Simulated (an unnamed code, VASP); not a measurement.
**CuI (Marshite): VASP beside the unnamed code**

Aim: how closely do two programs agree when they are given the same cell, functional and k mesh? The cell is taken from a series of VASP runs on this material, whose earlier steps may have relaxed, scaled or displaced it; both programs get it as it stands.

Calculated with the unnamed code; plane waves, with VASP 6.6.1 beside it; zone-centre phonons at PBEsol and zone-centre phonons at r2SCAN.

## Step 1: Set-up

The structure is cubic, space group F-43m (No. 216). The conventional cell has a = 5.939 Å, b = 5.939 Å, c = 5.939 Å, α = 90.00°, β = 90.00°, γ = 90.00°. Nearest to I lie 4 Cu at 2.57 Å. Nearest to Cu lie 4 I at 2.57 Å. Farther neighbours and most contacts between anions are not listed.

Coordinates:

```cif
data_structure
_symmetry_space_group_name_H-M 'P 1'
_symmetry_Int_Tables_number 1
_cell_length_a 4.1997
_cell_length_b 4.1997
_cell_length_c 4.1997
_cell_angle_alpha 60.000
_cell_angle_beta 60.000
_cell_angle_gamma 60.000
_cell_volume 52.38
loop_
_atom_site_label
_atom_site_type_symbol
_atom_site_fract_x
_atom_site_fract_y
_atom_site_fract_z
_atom_site_occupancy
I1 I 0.00000 0.00000 0.00000 1
Cu2 Cu 0.75000 0.75000 0.75000 1
```

## Step 2: unnamed code: zone-centre phonons, PBEsol

The unnamed code runs on its default PAW (the set named soft_2) files.

Second derivatives magnify differences that forces hide, and they need a tight electronic threshold.

File input.yaml:

```yaml
crystal:
  lattice:
    - [0.0, 2.969602353, 2.969602353]
    - [2.969602353, 0.0, 2.969602353]
    - [2.969602353, 2.969602353, 0.0]
  atoms:
    - { symbol: I, position: [0.0, 0.0, 0.0] }
    - { symbol: Cu, position: [0.75, 0.75, 0.75] }
hamiltonian:
  xc: pbesol
  pseudopotentials: { kind: paw }
kpoints:
  mp_grid: { grid: [6, 6, 6] }
scf:
  occupations: { method: fixed }
phonons:
  method: dfpt
  qpoints: [[0, 0, 0]]
  dielectric: true
  rigid_motions: translations
```

Started as:

```bash
dft run input.yaml --threads 4 --pin off --max-ram 9216MiB --backend cpu --events-out ev --progress --plain --runs-dir out
```

Numbers of over 12 decimals in the logs are rounded to 6 here.

The log of the run:

```text
Engine: dft, x86_64-unknown-linux-gnu
Pseudopotentials: kind: paw
Pseudopotential: I, paw, valence charge 17, recommended cutoff 420 eV (normal), I.paw
Pseudopotential: Cu, paw, valence charge 19, recommended cutoff 420 eV (normal), Cu.paw
Functional definition: PBEsol
  exchange = pbesol_x
  correlation = pbesol_c
Crystal: 2 atoms, lattice volume = 52.375 Å³
Basis set: ecut = 420 eV, 965 PW (Γ), exchange–correlation on 60×60×60 points (8 copies of the dense FFT grid, shifted against one another)
Bands: 22, of which v1, the nominal top of the filled ones, is band 18 counted from 1 (17 counted from 0)
Symmetry: 24 space group operations
k-points: 46 of 216 (irreducible under 4 space group operations, time reversal used)
Non-local potential: I, projectors of the file, l = 0: 2, l = 1: 2, l = 2: 2, l = 3: 2
Non-local potential: Cu, projectors of the file, l = 0: 3, l = 1: 2, l = 2: 3, l = 3: 1
PAW form: soft (Blöchl's): semilocal exchange-correlation on the pseudo side does not see the compensation charge
PAW frozen core: I, regenerated for the run's functional, and the local potential with it (the file was generated under x = pbe(κ = 0.804, μ = 0.219515), c = pbe(β = 0.066725))
PAW frozen core: Cu, regenerated for the run's functional, and the local potential with it (the file was generated under x = pbe(κ = 0.804, μ = 0.219515), c = pbe(β = 0.066725))
PAW one-centre angular grid: I, 590 points (default); XC on 64 Gauss nodes
PAW one-centre angular grid: Cu, 590 points (default); XC on 64 Gauss nodes
Initial density: superposition of atomic densities (neutral atoms: chi_scale 0, normalization atom), corrected by the library's trained network
Initial wavefunctions: pseudopotential atomic-orbital guess
Functional: x = pbesol(κ = 0.804, μ = 0.123457), c = pbesol(β = 0.046)
SCF iter   1: F=—  HF=-14021.292341 eV  |F-HF|=—  |Δ(HF+E_count)|=         —  Δρ=8.59e-3  dr2=2.24e-2  ethr=1.77e-3  ⟨swp⟩=5.1  Hψ=4133  notcnv=0  defer=86
preconditioner: auto → none  [insulator: Δε(μ)=1.089 eV  Ē_g=9.158 eV  n_scr=14 (ndim 8)  ℏωp=21.8 eV  f_vac=0.161  ε∞_Penn≈6.7]
SCF iter   2: F=—  HF=-14021.296985 eV  |F-HF|=—  |Δ(HF+E_count)|=   4.64e-3  Δρ=1.12e-2  dr2=4.26e-2  ethr=6.23e-5  ⟨swp⟩=2.1  Hψ=2311  notcnv=0  defer=87
SCF iter   3: F=—  HF=-14021.286427 eV  |F-HF|=—  |Δ(HF+E_count)|=   1.06e-2  Δρ=1.70e-3  dr2=8.27e-4  ethr=6.23e-5  ⟨swp⟩=2.0  Hψ=1886  notcnv=0  defer=87
SCF iter   4: F=—  HF=-14021.286370 eV  |F-HF|=—  |Δ(HF+E_count)|=   5.69e-5  Δρ=3.61e-4  dr2=3.46e-5  ethr=2.30e-6  ⟨swp⟩=2.0  Hψ=1668  notcnv=0  defer=86
SCF iter   5: F=—  HF=-14021.286388 eV  |F-HF|=—  |Δ(HF+E_count)|=   1.76e-5  Δρ=3.65e-5  dr2=4.07e-7  ethr=9.60e-8  ⟨swp⟩=2.0  Hψ=1331  notcnv=0  defer=86
SCF iter   6: F=—  HF=-14021.286384 eV  |F-HF|=—  |Δ(HF+E_count)|=   4.01e-6  Δρ=7.01e-6  dr2=3.05e-8  ethr=1.13e-9  ⟨swp⟩=2.0  Hψ=1840  notcnv=0  defer=86
SCF iter   7: F=—  HF=-14021.286384 eV  |F-HF|=—  |Δ(HF+E_count)|=   2.05e-8  Δρ=2.18e-6  dr2=1.80e-9  ethr=8.46e-11  ⟨swp⟩=2.0  Hψ=1794  notcnv=0  defer=86
SCF iter   8: F=-14021.286384 eV  HF=-14021.286384 eV  |F-HF|=6.55e-11  |Δ(HF+E_count)|=  9.62e-10  Δρ=4.66e-7  dr2=6.17e-11  ethr=1.00e-12  ⟨swp⟩=8.6  Hψ=6969  notcnv=0
SCF 1 converged in 8 iterations: F = -14021.286384 eV  dr2 = 6.17e-11
  greatest PAW one-centre occupation: 1.000 electrons in one spin orbital (limit 2), on the Cu atom at site 1 (counted from 0), in its partial waves of l = 0
NSCF: frozen V_eff on 2 k-points
DFPT response loops at Γ: preconditioner auto → none (the input reference at scf.mixing.eps_inf says where Resta's filter doesn't serve); β = 0.50; Broyden in place of MSR1
── the response to a field inside a basis, on 6×6×6 k-points: an SCF that follows is theirs, and a resumed run solves both again ──
Bands: 19, of which v1, the nominal top of the filled ones, is band 18 counted from 1 (17 counted from 0)
k-points: 28 of 216 (irreducible under 6 space group operations, time reversal used)
Initial density: handed on by an earlier stage of this run
Initial wavefunctions: pseudopotential atomic-orbital guess (no wavefunctions were taken with the density)
Eigensolver: Dense (28 Hₖ)
SCF iter   1: F=—  HF=-14021.288451 eV  |F-HF|=—  |Δ(HF+E_count)|=         —  Δρ=1.79e-4  dr2=9.86e-6  ethr=1.00e-1
preconditioner: auto → none  [insulator: Δε(μ)=1.666 eV  Ē_g=7.154 eV  n_scr=14 (ndim 8)  ℏωp=21.8 eV  f_vac=0.155  ε∞_Penn≈10.3]
SCF iter   2: F=—  HF=-14021.288452 eV  |F-HF|=—  |Δ(HF+E_count)|=   9.44e-7  Δρ=2.35e-4  dr2=1.78e-5  ethr=2.74e-8
SCF iter   3: F=—  HF=-14021.288450 eV  |F-HF|=—  |Δ(HF+E_count)|=   2.38e-6  Δρ=9.65e-5  dr2=2.52e-6  ethr=2.74e-8
SCF iter   4: F=—  HF=-14021.288450 eV  |F-HF|=—  |Δ(HF+E_count)|=   3.82e-7  Δρ=3.02e-5  dr2=1.76e-7  ethr=6.99e-9
SCF iter   5: F=-14021.288450 eV  HF=-14021.288450 eV  |F-HF|=1.30e-9  |Δ(HF+E_count)|=   7.85e-8  Δρ=7.19e-6  dr2=1.03e-8  ethr=4.88e-10
SCF 1 converged in 5 iterations: F = -14021.288450 eV  dr2 = 1.03e-8
DFPT response loops at Γ: mixed as the last ones told, above
WARN: field response: ε∞ stands inside a basis, on 6×6×6 points; the force constants stand on the 6×6×6 k-mesh, whose period is 11.28 times the interband length at k = (0.0000, 0.0000, 0.0000), direct gap 1.172 eV, under 14: take them and everything formed from them as unconverged, and compare with a denser kpoints.mp_grid
SCF converged after 8 iterations
Free energy (F): -14021.286384 eV
Harris-Foulkes:  -14021.286384 eV  (|F-HF|=6.55e-11)
Internal energy: -14021.286384 eV  (E = F + TS)
E sigma→0 (E₀):  -14021.286384 eV
Fermi energy:    8.931325 eV
--- Per-component energies (eV) ---
  E_band       = -845.894641
  E_kinetic    = 490.757670
  E_local      = -7474.951849  (includes V_loc(G=0)·N_el)
  E_nonlocal   = 316.385618
  E_hartree    = 3476.071727
  E_xc         = -214.304585
  E_vxc        = -241.421112  (∫ρ·V_xc dr)
  E_paw        = -6375.144575  (= ΣΔE_a)
  E_vpaw       = -888.808310  (= ΣTr[D̂ρ^β])
  E_aug_tail   = 0.000393  (compensation charges beyond the density's cutoff)
  E_ewald      = -4240.719127
  E_core_change = 0.618344  (= ΣΔE_core)
  E_smearing   = -0.000000  (= −TS)
  E_closure    = -0.000000  (closes the sum)
  Σ components = -14021.286384   (vs F -14021.286384, Δ=0.00e0)
--- Band table (eV; the first three rows and the last of 46) ---
  k-point 0: bands = [... 14 lower, 6.7896, 8.9313, 8.9313, 8.9313, 10.1033, 13.6998, 13.6998, 13.6998]
  k-point 1: bands = [... 14 lower, 6.7789, 7.9286, 8.7043, 8.7043, 11.0563, 13.7580, 14.0798, 14.0798]
  k-point 2: bands = [... 14 lower, 6.7905, 7.1260, 8.3042, 8.3042, 11.1519, 14.3425, 14.3425, 15.4451]
  k-point 45: bands = [... 14 lower, 6.7880, 6.9438, 7.2049, 7.5987, 12.9870, 13.4714, 14.9591, 16.4605]
--- Phonons (Γ-DFPT): 2 representative perturbations + reference, on 46 of 216 k-points (Σ response iterations 7) ---
  k mesh reduced under 4 symmetry operations, with k and −k counted as one. Each operation leaves every solved perturbation unchanged. A smaller set is not considered because the run solves the response to a homogeneous field
  ASR residual: 2.111e-4 → 0.000e0 eV/Å²; symmetrization residual: 2.337e-5 eV/Å²
  ASR residual per site (eV/Å²): 8.88e-5 2.11e-4
  Γ frequencies (cm⁻¹): 0.00 0.00 0.00 144.44 144.44 144.44
  ε∞ (high-frequency dielectric tensor):
        6.700848    -0.000000     0.000000
       -0.000000     6.700848     0.000000
        0.000000     0.000000     6.700848
  ε⁰ (static dielectric tensor: ions relaxed, cell fixed):
        7.772087    -0.000000    -0.000000
       -0.000000     7.772087     0.000000
       -0.000000     0.000000     7.772087
  ε⁰ − ε∞ (ionic part):
        1.071240     0.000000    -0.000000
        0.000000     1.071240     0.000000
       -0.000000     0.000000     1.071240
  softest optical mode at Γ: 144.44 cm⁻¹; the repairs (sum rule, projections) moved no ω² at Γ by more than (1.23 cm⁻¹)²
  Born effective charges Z* (e; rows j = field, columns β = displacement):
    site 0:
        -1.00366   -0.00000   -0.00000
         0.00000   -1.00366   -0.00000
         0.00000   -0.00000   -1.00366
    site 1:
         1.00366    0.00000    0.00000
        -0.00000    1.00366    0.00000
        -0.00000    0.00000    1.00366
  Z* charge neutrality: 3.036e-4 e pre-enforcement
  solved inside a basis spanned on kpoints, on 6×6×6 k-points, its susceptibility summed on 10×10×10: ε∞ is read to err by 2.2e-2, Z* by 2.0e-2 e (field_mesh: kpoints solves on kpoints); Z* is corrected for what the basis lacks
  optical modes at Γ without the LO–TO term, one row a degenerate level:
      ω (cm⁻¹)  modes    IR ((D/Å)²/amu)
        144.44      3             1.6466
  optical modes at Γ + LO–TO along q̂ = [1.0000, 0.0000, 0.0000]:
      ω (cm⁻¹)  modes    IR ((D/Å)²/amu)
        144.44      2             1.0977
        155.56      1             0.5489
  optical modes at Γ + LO–TO along q̂ = [0.0000, 1.0000, 0.0000]:
      ω (cm⁻¹)  modes    IR ((D/Å)²/amu)
        144.44      2             1.0977
        155.56      1             0.5489
  optical modes at Γ + LO–TO along q̂ = [0.0000, 0.0000, 1.0000]:
      ω (cm⁻¹)  modes    IR ((D/Å)²/amu)
        144.44      2             1.0977
        155.56      1             0.5489
--- Phonons (arbitrary-q DFPT): 1 explicit q-point ---
  q = [0, 0, 0] (of the zone-centre solve; hermiticity 1.44e-5, symmetrization 6.58e-13): -0.00 0.00 0.00 144.44 144.44 144.44
  sum rule: each row above includes the acoustic sum rule's correction from the zone centre's row sums; it moved no ω² by more than (0.95 cm⁻¹)²
```

Run time: 12 s. Hardware: 4 threads of Intel Xeon Platinum 8375C at 2.90GHz (Ice Lake), shared host; peak memory 0.62 GiB; 40 s of CPU time.

Reading the cycles: dr2 is the Hartree energy of the density residual (eV), the measure of convergence; HF is the Harris–Foulkes estimate of the energy, which meets the free energy F at convergence.

(Part 1 of 3 ends here.)

[Lines on the potential files, build, host, timing and source positions are cut from VASP's logs without a mark.]

[Logs are printed without paths, hosts, clocks, repeated set-up lines and the standing remarks that a program may print on its own settings, such as how far it seeks lower states.]

[Hosts, paths, dates, database ids (printed as entryN), source tags and the programs' standing remarks are cut or masked in the printed files.]
